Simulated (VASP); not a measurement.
# Y2C (R-3m) in VASP: further runs, part 2 of 2

VASP 6.6.1. Earlier steps stand in the parts before.

### 3 Single point, PBEsol (equal xx and yy strain of -1 %)

The input, INCAR:

```
  PREC = Accurate
  ENCUT = 520
  EDIFF = 1E-6
  ISMEAR = -1
  SIGMA = 0.05
  LREAL = False
  LASPH = True
  NELM = 80
  ALGO = Normal
  ISIF = 2
  LWAVE = False
  LCHARG = False
  GGA = PS
  NBANDS = 20
```

The input, KPOINTS:

```
regular mesh
0
Gamma
  11 11 11
```

The input, POSCAR:

```
Y2C
1.0
    1.7942950445      1.0359367270      5.9880000000
   -1.7942950445      1.0359367270      5.9880000000
    0.0000000000     -2.0718734539      5.9880000000
Y C
2 1
Direct
    0.2579300000      0.2579300000      0.2579300000
    0.7420700000      0.7420700000      0.7420700000
    0.0000000000      0.0000000000      0.0000000000
```

Potentials or basis: VASP PAW PBE potentials, release 64 (Y_sv, C).

Command:

```sh
$ cat potpaw_PBE.64/Y_sv/POTCAR potpaw_PBE.64/C/POTCAR > POTCAR
$ mpirun -np 1 vasp_std > vasp.out
```

OUTCAR:

```text
PREC = Accurate
   ENCUT = 520
   EDIFF = 1E-6
   ISMEAR = -1
   LREAL = False
   LASPH = True
   NELM = 80
   ISIF = 2
   GGA = PS

 ion  position               nearest neighbor table
   1  0.258  0.258  0.258-   3 2.48   3 2.48   3 2.48   2 3.41   2 3.41   2 3.41   2 3.88   2 3.88
                             2 3.88
   2  0.742  0.742  0.742-   3 2.48   3 2.48   3 2.48   1 3.41   1 3.41   1 3.41   1 3.88   1 3.88
                             1 3.88
   3  0.000  0.000  0.000-   2 2.48   2 2.48   1 2.48   1 2.48   2 2.48   1 2.48

  LATTYP: Found a trigonal (rhomboedric) cell.
[... 748 lines left out ...]
  Direction    XX          YY          ZZ          XY          YZ          ZX
  --------------------------------------------------------------------------------------
  -------------------------------------------------------------------------------------
  Total       -0.7060327     -0.7060327     -0.3227611      0.0000000     -0.0000000      0.0000000
  in kB      -16.9385122    -16.9385122     -7.7433996      0.0000000     -0.0000000      0.0000000
  external PRESSURE =     -13.8734746 kB  Pullay stress =       0.0000000 kB

 VOLUME and BASIS-vectors are now :
 -----------------------------------------------------------------------------
  energy-cutoff  :      520.00
  volume of cell :       66.78
      direct lattice vectors                 reciprocal lattice vectors
     1.794295045  1.035936727  5.988000000     0.278660971  0.160884987  0.055666889
    -1.794295045  1.035936727  5.988000000    -0.278660971  0.160884987  0.055666889
     0.000000000 -2.071873454  5.988000000     0.000000000 -0.321769974  0.055666889

 POSITION                                       TOTAL-FORCE (eV/Angst)
 -----------------------------------------------------------------------------------
      0.00000      0.00000      4.63345        -0.000000      0.000000      0.475343
      0.00000      0.00000     13.33055        -0.000000     -0.000000     -0.475343
      0.00000      0.00000      0.00000         0.000000      0.000000     -0.000000
 -----------------------------------------------------------------------------------
    total drift:                                0.000000      0.000000     -0.000000

  FREE ENERGIE OF THE ION-ELECTRON SYSTEM (eV)
  ---------------------------------------------------
  free  energy   TOTEN  =       -24.2649973214 eV

  energy  without entropy=      -24.2403856690  energy(sigma->0) =      -24.25269150
```

stdout:

```text
POSCAR found type information on POSCAR Y C
 POSCAR found :  2 types and       3 ions
 scaLAPACK will be used
 -----------------------------------------------------------------------------
|                                                                             |
|                                                                             |
|     You enforced a specific xc type in the INCAR file but a different       |
|     I HOPE YOU KNOW WHAT YOU ARE DOING!                                     |
|                                                                             |
 -----------------------------------------------------------------------------

 LDA part: xc-table for (Slater+PW92), standard interpolation
 POSCAR, INCAR and KPOINTS ok, starting setup
 FFT: planning ... GRIDC
 FFT: planning ... GRID_SOFT
 FFT: planning ... GRID
 WAVECAR not read
 entering main loop
```

Run time: 12 min. Hardware: 1 thread of Intel Xeon 8259CL, shared host; peak memory 0.47 GiB.

What came out:

```
Free energy            : -24.2650 eV
Pressure               : -1.4 GPa
Largest force          : 0.475 eV/Å
Band gap on the k mesh : zero (bands 13 and 14 overlap by 0.34 eV)
```

Forces on the atoms (eV/Å):
```
Y    0.000  0.000  0.475
Y    0.000  0.000 -0.475
C    0.000  0.000  0.000
```

Stress tensor (GPa, compression positive):
```
-1.69  0.00  0.00
 0.00 -1.69  0.00
 0.00  0.00 -0.77
```

Levels at points of the mesh, in eV from the Fermi level:
```tsv
k point	band 10	band 11	band 12	band 13	band 14	band 15	band 16	band 17
(0.00, 0.00, 0.00)	-3.37	-1.89	-1.23	-1.23	2.18	2.18	2.22	4.03
```

Caveat: the cell differs from its parent crystal (equal xx and yy strain of -1 %); the PAW data sets were made with another functional, which shifts forces and pressure a little.

### 4 Single point, PBEsol (equal xx and yy strain of +1 %)

The input, INCAR:

```
SYSTEM = Y2C
  PREC = Accurate
  ENCUT = 520
  EDIFF = 1E-6
  ISMEAR = -1
  SIGMA = 0.05
  LREAL = .False.
  LASPH = .True.
  NELM = 60
  ALGO = Normal
  ISIF = 2
  LWAVE = .False.
  LCHARG = .False.
  GGA = PS
  NBANDS = 20
```

The input, KPOINTS:

```
Automatic mesh
0
Gamma
  11 11 11
  0 0 0
```

The input, POSCAR:

```
Y2C
1.0
    1.8305434293      1.0568647416      5.9880000000
   -1.8305434293      1.0568647416      5.9880000000
    0.0000000000     -2.1137294833      5.9880000000
Y C
2 1
Direct
    0.2579300000      0.2579300000      0.2579300000
    0.7420700000      0.7420700000      0.7420700000
    0.0000000000      0.0000000000      0.0000000000
```

Command:

```sh
$ cat potpaw_PBE.64/Y_sv/POTCAR potpaw_PBE.64/C/POTCAR > POTCAR
$ mpirun -np 1 vasp_std > vasp.out
```

It took 11 min on 1 thread of Intel Xeon 8259CL, shared host; peak memory 0.48 GiB.

The run converged. Its results:

```yaml
Free_energy: -24.2039 eV
Pressure: -4.4 GPa
Largest_force: 0.610 eV/Å
Band_gap_on_the_k_mesh: zero (bands 13 and 14 overlap by 0.25 eV)
```

Forces in eV/Å, atoms in the order of the input:
```
Y    0.000  0.000  0.610
Y    0.000  0.000 -0.610
C    0.000  0.000  0.000
```

Stress tensor (GPa, compression positive):
```
-5.43  0.00  0.00
 0.00 -5.43  0.00
 0.00  0.00 -2.24
```

Levels at points of the mesh, in eV from the Fermi level:
| k point | band 9 | band 10 | band 11 | band 12 | band 13 | band 14 | band 15 | band 16 | band 17 | band 18 |
| --- | --- | --- | --- | --- | --- | --- | --- | --- | --- | --- |
| (0.00, 0.00, 0.00) | -9.08 | -3.24 | -1.86 | -1.24 | -1.24 | 2.07 | 2.07 | 2.33 | 3.90 | 3.90 |

Caveat: the cell differs from its parent crystal (equal xx and yy strain of +1 %); the cell stands under tension; the PAW data sets were made with another functional, which shifts forces and pressure a little.

### 5 Overview

| cell | gap on the mesh (eV) | pressure (GPa) | largest force (eV/Å) |
| --- | --- | --- | --- |
| a = 6.329 Å, angles 32.6°, 3 atoms | none | 0.3 | 0.40 |
| a = 6.336 Å, angles 32.9°, 3 atoms | none | -1.4 | 0.48 |
| a = 6.350 Å, angles 33.5°, 3 atoms | none | -4.4 | 0.61 |

Alike in all rows: task single point; level PBEsol; potentials or basis VASP PAW PBE potentials, release 64 (Y_sv, C); no spin polarisation; k mesh 11 × 11 × 11; cutoff (eV) 520; smearing fermi-dirac 0.05 eV.

Caveats: the PAW data sets were made with another functional, which shifts forces and pressure a little; the cell stands under tension (at least some runs).

Absolute energies hang on the potentials; compare differences alone.
